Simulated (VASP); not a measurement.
## TlSn in VASP: convergence with SIGMA

TlSn, a slab with vacuum:

```
CELL_PARAMETERS angstrom
3.61473 0.00000 0.00000
0.00000 3.61473 0.00000
0.00000 0.00000 25.93750
ATOMIC_POSITIONS crystal
Sn 0.50000 0.50000 0.28916
Sn 0.50000 0.50000 0.45783
Sn 0.50000 0.50000 0.62651
Tl 0.00000 0.00000 0.37349
Tl 0.00000 0.00000 0.54217
Tl 0.00000 0.00000 0.71084
```

```yaml
Program: VASP 6.6.1
Task: single point
Functional: PBEsol
Potentials_or_basis: VASP PAW PBE potentials, release 64 (Sn_d, Tl_d)
Cutoff: 520 eV
k_mesh: 7 × 7 × 1
Occupations: gaussian, width 0.3 eV
Spin: no spin polarisation
```

These are the settings of the first run; the series varies SIGMA, with any setting tied to it.

Hardware: 1 thread of Intel(R) Xeon(R) 6975P-C (Granite Rapids), with other jobs on the host.

```csv
SIGMA,"energy less the tightest run, at zero smearing (meV/atom)",largest force (eV/Å),SCF cycles,CPU time (s),peak memory (GiB)
0.3 eV,0.24,0.131,25,170,0.46
0.2 eV,-0.26,0.102,25,160,0.45
0.15 eV,-0.47,0.113,25,160,0.45
0.1 eV,-0.53,0.126,25,170,0.46
0.05 eV,-0.26,0.130,25,150,0.45
0.02 eV,-0.07,0.142,25,170,0.46
0.01 eV,0.00,0.143,25,170,0.46
```

Against the tightest run, the energy stays within 1 meV/atom from 0.3 eV on; the largest force stays within 0.005 eV/Å from 0.02 eV on. Narrower smearing needs a denser k mesh, so at a fixed mesh the narrowest width isn't the most accurate. The tightest run that finished is the yardstick and may itself not be fully converged.

Caveat, for the tightest run too: the PAW data sets were made with another functional, which shifts forces and pressure a little. Spin-orbit coupling is left out, which matters for the levels of Tl.
